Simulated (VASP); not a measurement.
# YIn (P4/mmm) in VASP: single point with r2SCAN

Aim: the single point of YIn with r2SCAN.

Everything below comes from runs of VASP 6.6.1. Logs are shortened: lines on timing, memory, paths and dates and some standing lists are left out, and cuts for length are marked.

**1. The cell of the first run**

The structure is tetragonal, space group P4/mmm (No. 123). Conventional cell: a = 2.966 Å, b = 2.966 Å, c = 4.165 Å, α = 90.00°, β = 90.00°, γ = 90.00°. Within 3.9 Å of Y (site symmetry 4/mmm) lie 8 In at 2.96 Å and 4 Y at 2.97 Å. In (site symmetry 4/mmm) has 8 Y at 2.96 Å and 4 In at 2.97 Å within 3.9 Å.

**2. Single point, r2SCAN**

Input file POSCAR:

```
YIn
1.0
    2.9664887244      0.0000000000      0.0000000000
    0.0000000000      2.9664887244      0.0000000000
    0.0000000000      0.0000000000      4.1653782454
Y In
1 1
Direct
    0.0000000000      0.0000000000      0.0000000000
    0.5000000000      0.5000000000      0.5000000000
```

Input file INCAR.step1:

```
PREC = Accurate
ENCUT = 550
ISMEAR = 1
SIGMA = 0.05
LREAL = False
LASPH = True
NELM = 120
NBANDS = 19
GGA = PE
ALGO = Normal
EDIFF = 1E-5
LWAVE = True
LCHARG = False
GGA_COMPAT = False
```

Input file INCAR.step2:

```
PREC = Accurate
ENCUT = 550
EDIFF = 1E-6
ISMEAR = 1
SIGMA = 0.05
LREAL = False
LASPH = True
NELM = 120
ALGO = Normal
ISIF = 2
LWAVE = False
LCHARG = True
METAGGA = R2SCAN
LMIXTAU = True
LELF = True
LVHAR = True
NBANDS = 19
ISTART = 1
GGA_COMPAT = False
```

Input file KPOINTS:

```
regular mesh
0
Gamma
  7 7 6
```

Potentials or basis: VASP PAW PBE potentials, release 64 (Y_sv, In_d).

Command:

```bash
> cat potpaw_PBE.64/Y_sv/POTCAR potpaw_PBE.64/In_d/POTCAR > POTCAR
> cp INCAR.step1 INCAR
> mpirun -np 1 vasp_std > vasp.out
> cp INCAR.step2 INCAR
> mpirun -np 1 vasp_std > vasp.out
```

OUTCAR:

```text
PREC = Accurate
   ENCUT = 550
   EDIFF = 1E-6
   ISMEAR = 1
   LREAL = False
   LASPH = True
   NELM = 120
   ISIF = 2
   METAGGA = R2SCAN
   ISTART = 1

 ion  position               nearest neighbor table
   1  0.000  0.000  0.000-   2 2.96   2 2.96   2 2.96   2 2.96   2 2.96   2 2.96   2 2.96   2 2.96

   2  0.500  0.500  0.500-   1 2.96   1 2.96   1 2.96   1 2.96   1 2.96   1 2.96   1 2.96   1 2.96

  LATTYP: Found a simple tetragonal cell.
 ALAT       =     2.9664887244
 C/A-ratio  =     1.4041443041

  Lattice vectors:

 A1 = (   2.9664887244,   0.0000000000,   0.0000000000)
 A2 = (   0.0000000000,   2.9664887244,   0.0000000000)
 A3 = (   0.0000000000,   0.0000000000,   4.1653782454)

Analysis of symmetry for initial positions (statically):
=====================================================================
 Subroutine PRICEL returns:
 Original cell was already a primitive cell.

 Routine SETGRP: Setting up the symmetry group for a
 simple tetragonal supercell.

 Subroutine GETGRP returns: Found 16 space group operations
 (whereof 16 operations were pure point group operations)
 out of a pool of 16 trial point group operations.

The static configuration has the point symmetry D_4h.

Analysis of symmetry for dynamics (positions and initial velocities):
=====================================================================
 Subroutine PRICEL returns:
 Original cell was already a primitive cell.

 Routine SETGRP: Setting up the symmetry group for a
 simple tetragonal supercell.

 Subroutine GETGRP returns: Found 16 space group operations
 (whereof 16 operations were pure point group operations)
 out of a pool of 16 trial point group operations.

The dynamic configuration has the point symmetry D_4h.

 Subroutine INISYM returns: Found 16 space group operations
 (whereof 16 operations are pure point group operations),
 and found     1 'primitive' translations

----------------------------------------------------------------------------------------

                                     Primitive cell

  volume of cell :      36.6556

  direct lattice vectors                    reciprocal lattice vectors
     2.966488724  0.000000000  0.000000000     0.337098871  0.000000000  0.000000000
     0.000000000  2.966488724  0.000000000     0.000000000  0.337098871  0.000000000
     0.000000000  0.000000000  4.165378245     0.000000000  0.000000000  0.240074236

  length of vectors
     2.966488724  2.966488724  4.165378245     0.337098871  0.337098871  0.240074236

  position of ions in fractional coordinates (direct lattice)
     0.000000000  0.000000000  0.000000000
     0.500000000  0.500000000  0.500000000

  ion indices of the primitive-cell ions
   primitive index   ion index
                 1           1
                 2           2

----------------------------------------------------------------------------------------

 KPOINTS: regular mesh

Automatic generation of k-mesh.
 Grid dimensions read from file:
 generate k-points for:    7    7    6

 Generating k-lattice:

  Cartesian coordinates                     Fractional coordinates (reciprocal lattice)
     0.048156982  0.000000000  0.000000000     0.142857143  0.000000000  0.000000000
     0.000000000  0.048156982  0.000000000     0.000000000  0.142857143  0.000000000
     0.000000000  0.000000000  0.040012373     0.000000000  0.000000000  0.166666667

  Length of vectors
     0.048156982  0.048156982  0.040012373

  Shift w.r.t. Gamma in fractional coordinates (k-lattice)
     0.000000000  0.000000000  0.000000000

 Subroutine IBZKPT returns following result:
 ===========================================

 Found     40 irreducible k-points:

 Following reciprocal coordinates:
            Coordinates               Weight
  0.000000  0.000000  0.000000      1.000000
  0.142857  0.000000  0.000000      4.000000
  0.285714  0.000000  0.000000      4.000000
  0.428571  0.000000  0.000000      4.000000
  0.142857  0.142857  0.000000      4.000000
  0.285714  0.142857  0.000000      8.000000
[... 16 lines left out ...]
  0.285714  0.000000  0.333333      8.000000
  0.428571  0.000000  0.333333      8.000000
 [... further k-points ...]
   k-points           NKPTS =     40   k-points in BZ     NKDIM =     40   number of bands    NBANDS=     19
   number of dos      NEDOS =    301   number of ions     NIONS =      2
   total plane-waves  NPLWV =  18432
   dimension x,y,z NGX =    24 NGY =   24 NGZ =   32
   dimension x,y,z NGXF=    48 NGYF=   48 NGZF=   64
   ions per type =               1   1
   NGX,Y,Z   is equivalent  to a cutoff of  13.45, 13.45, 12.77 a.u.
   NGXF,Y,Z  is equivalent  to a cutoff of  26.90, 26.90, 25.54 a.u.
 SYSTEM =  unknown system
   PREC   = accura    normal or accurate (medium, high low for compatibility)
   ISTART =      1    job   : 0-new  1-cont  2-samecut
   ICHARG =      0    charge: 1-file 2-atom 10-const
   ISPIN  =      1    spin polarized calculation?
   LNONCOLLINEAR =      F non collinear calculations
   LSORBIT =      F    spin-orbit coupling
   LASPH  =      T    aspherical Exc in radial PAW
   ENCUT  =  550.0 eV  40.42 Ry    6.36 a.u.   5.67  5.67  7.97*2*pi/ulx,y,z
   NELM   =    120;   NELMIN=  2; NELMDL=  0     # of ELM steps
   EDIFF  = 0.1E-05   stopping-criterion for ELM
   LREAL  =      F    real-space projection
[... 7 lines left out ...]
   TEBEG  =    0.0;   TEEND  =   0.0 temperature during run
   PSTRESS=    0.0 pullay stress
   NELECT =      24.0000    total number of electrons
   NUPDOWN=      -1.0000    fix difference up-down
   EMIN   =  10.00;   EMAX   =-10.00  energy-range for DOS
   EFERMI =   0.00;   METHOD = LEGACY
   ISMEAR =     1;   SIGMA  =   0.05  broadening in eV -4-tet -1-fermi 0-gaus
   EFERMI_NEDOS =   21; number of points for ismear=-14 and -15
   IALGO  =     38    algorithm
   IMIX   =      4    mixing-type and parameters
     AMIX     =   0.40;   BMIX     =  1.00
     AMIX_MAG =   1.60;   BMIX_MAG =  1.00
  volume/ion in A,a.u.               =      18.33       123.68
  Fermi-wavevector in a.u.,A,eV,Ry     =   1.421560  2.686359 27.495113  2.020834
  Thomas-Fermi vector in A             =   2.542357
   LORBIT       =      0    0 simple, 1 ext, 2 COOP (PROOUT), +10 PAW based schemes
   METAGGA = R2SCAN    functional components
   LHFCALC =     F    Hartree Fock is set to
   AEXX    =    0.0000 exact exchange contribution
   IVDW    =     0    specifies the selected vdW correction
   LEPSILON=     F    determine dielectric tensor
   LRPA    =     F    only Hartree local field effects (RPA)
 non-spin polarized calculation
 Methfessel and Paxton  Order N= 1 SIGMA  =   0.05
  energy-cutoff  :      550.00
  volume of cell :       36.66
 maximum number of plane-waves:      1102
 NGX is ok and might be reduce to    24
   NGX = 11   NGY = 11   NGZ = 15

 number of electron      24.0000000 magnetization

 Free energy of the ion-electron system (eV)
  ---------------------------------------------------
  ext. energy  EPLUGINS =         0.00000000
  ---------------------------------------------------
  free energy    TOTEN  =       -42.41566980 eV

  energy without entropy =      -42.41558280  energy(sigma->0) =      -42.41564080

 E-fermi :   9.4583     XC(G=0): -13.0105

 val. band max:        9.3877351121   @ k =   0.2857   0.2857   0.1667
 cond. band min:       9.4618281757   @ k =   0.2857   0.0000   0.1667
 fundamental gap:      0.0740930636
 Fermi energy:         9.4582510800

 k-point     1 :       0.0000    0.0000    0.0000
  band No.  band energies     occupation
      1     -34.2455      2.00000
      2     -13.8071      2.00000
      3     -12.9445      2.00000
      4     -12.9445      2.00000
      5      -6.3170      2.00000
      6      -5.9992      2.00000
[... 11 lines left out ...]
     18      17.2809      0.00000
     19      20.4755      0.00000

 k-point     2 :       0.1429    0.0000    0.0000
  band No.  band energies     occupation
      1     -34.2056      2.00000
      2     -13.7705      2.00000
      3     -13.3085      2.00000
      4     -12.9150      2.00000
      5      -6.2273      2.00000
      6      -5.9099      2.00000
[... 11 lines left out ...]
     18      18.7374      0.00000
     19      20.4739      0.00000

 k-point     3 :       0.2857    0.0000    0.0000
  band No.  band energies     occupation
      1     -34.1142      2.00000
      2     -14.0561      2.00000
      3     -13.6872      2.00000
      4     -12.8482      2.00000
      5      -6.1128      2.00000
      6      -5.6853      2.00000
[... 11 lines left out ...]
     18      19.3723      0.00000
     19      20.6709      0.00000

 k-point     4 :       0.4286    0.0000    0.0000
  band No.  band energies     occupation
      1     -34.0392      2.00000
      2     -14.6014      2.00000
      3     -13.6195      2.00000
      4     -12.7938      2.00000
      5      -6.0574      2.00000
      6      -5.7452      2.00000
[... 11 lines left out ...]
     18      18.7236      0.00000
     19      22.4009      0.00000

 k-point     5 :       0.1429    0.1429    0.0000
  band No.  band energies     occupation
      1     -34.1661      2.00000
      2     -13.7308      2.00000
      3     -13.3065      2.00000
      4     -13.2340      2.00000
      5      -6.1032      2.00000
      6      -5.8617      2.00000
[... 11 lines left out ...]
     18      16.7765      0.00000
     19      21.1338      0.00000
[... 334 lines left out ...]
      2     -13.9676      2.00000
      3     -12.9561      2.00000
      4     -12.9561      2.00000
      5      -6.3075      2.00000
      6      -5.9343      2.00000
[... 11 lines left out ...]
     18      20.4240      0.00000
     19      21.0006      0.00000

 k-point    22 :       0.1429    0.0000    0.3333
  band No.  band energies     occupation
      1     -34.2004      2.00000
      2     -13.9096      2.00000
      3     -13.3037      2.00000
      4     -12.9224      2.00000
      5      -6.2212      2.00000
      6      -5.8588      2.00000
[... 11 lines left out ...]
     18      20.3994      0.00000
     19      21.5164      0.00000

 k-point    23 :       0.2857    0.0000    0.3333
  band No.  band energies     occupation
      1     -34.1105      2.00000
      2     -14.0280      2.00000
      3     -13.7725      2.00000
      4     -12.8457      2.00000
      5      -6.1025      2.00000
      6      -5.7751      2.00000
[... 11 lines left out ...]
     18      20.0024      0.00000
     19      21.0204      0.00000

 k-point    24 :       0.4286    0.0000    0.3333
  band No.  band energies     occupation
      1     -34.0368      2.00000
      2     -14.5567      2.00000
      3     -13.6634      2.00000
      4     -12.7829      2.00000
      5      -6.0474      2.00000
      6      -5.9008      2.00000
[... 11 lines left out ...]
     18      20.0898      0.00000
     19      21.5645      0.00000

 [... further k-points ...]

------------------------ aborting loop because EDIFF is reached ----------------------------------------

  FORCE on cell =-STRESS in cart. coord.  units (eV):
  Direction    XX          YY          ZZ          XY          YZ          ZX
  --------------------------------------------------------------------------------------
  -------------------------------------------------------------------------------------
  Total       10.3655908     10.3655908     10.3566266      0.0000000     -0.0000000      0.0000000
  in kB      453.0694637    453.0694637    452.6776500      0.0000000     -0.0000000      0.0000000
  external PRESSURE =     452.9388591 kB  Pullay stress =       0.0000000 kB

 VOLUME and BASIS-vectors are now :
 -----------------------------------------------------------------------------
  energy-cutoff  :      550.00
  volume of cell :       36.66
      direct lattice vectors                 reciprocal lattice vectors
     2.966488724  0.000000000  0.000000000     0.337098871  0.000000000  0.000000000
     0.000000000  2.966488724  0.000000000     0.000000000  0.337098871  0.000000000
     0.000000000  0.000000000  4.165378245     0.000000000  0.000000000  0.240074236

 POSITION                                       TOTAL-FORCE (eV/Angst)
 -----------------------------------------------------------------------------------
      0.00000      0.00000      0.00000         0.000000      0.000000      0.000000
      1.48324      1.48324      2.08269         0.000000      0.000000      0.000000
 -----------------------------------------------------------------------------------
    total drift:                                0.000000      0.000000     -0.000000

  FREE ENERGIE OF THE ION-ELECTRON SYSTEM (eV)
  ---------------------------------------------------
  free  energy   TOTEN  =       -42.4156698003 eV

  energy  without entropy=      -42.4155827997  energy(sigma->0) =      -42.41564080
```

Wall time 1.8 min (1 thread of Intel Xeon 8481C, shared host); peak memory 0.19 GiB.

What came out:

```
Free energy            : -42.4157 eV
Pressure               : 45.3 GPa
Band gap on the k mesh : zero (bands 12 and 13 overlap by 0.75 eV)
```

Levels at points of the mesh, in eV from the Fermi level:
```csv
k point,band 10,band 11,band 12,band 13,band 14,band 15
"(0.00, 0.00, 0.00)",-10.21,-1.33,-0.66,0.45,5.24,5.24
"(0.00, 0.00, 0.50)",-8.08,-5.12,-0.75,1.78,3.15,3.15
```

Caveat: the cell stands under pressure; the PAW data sets were made with another functional, which shifts forces and pressure a little; spin-orbit coupling is left out, which moves the levels of the heavy elements.

The gap in the log of VASP goes by the Fermi energy; the results here count the filled bands.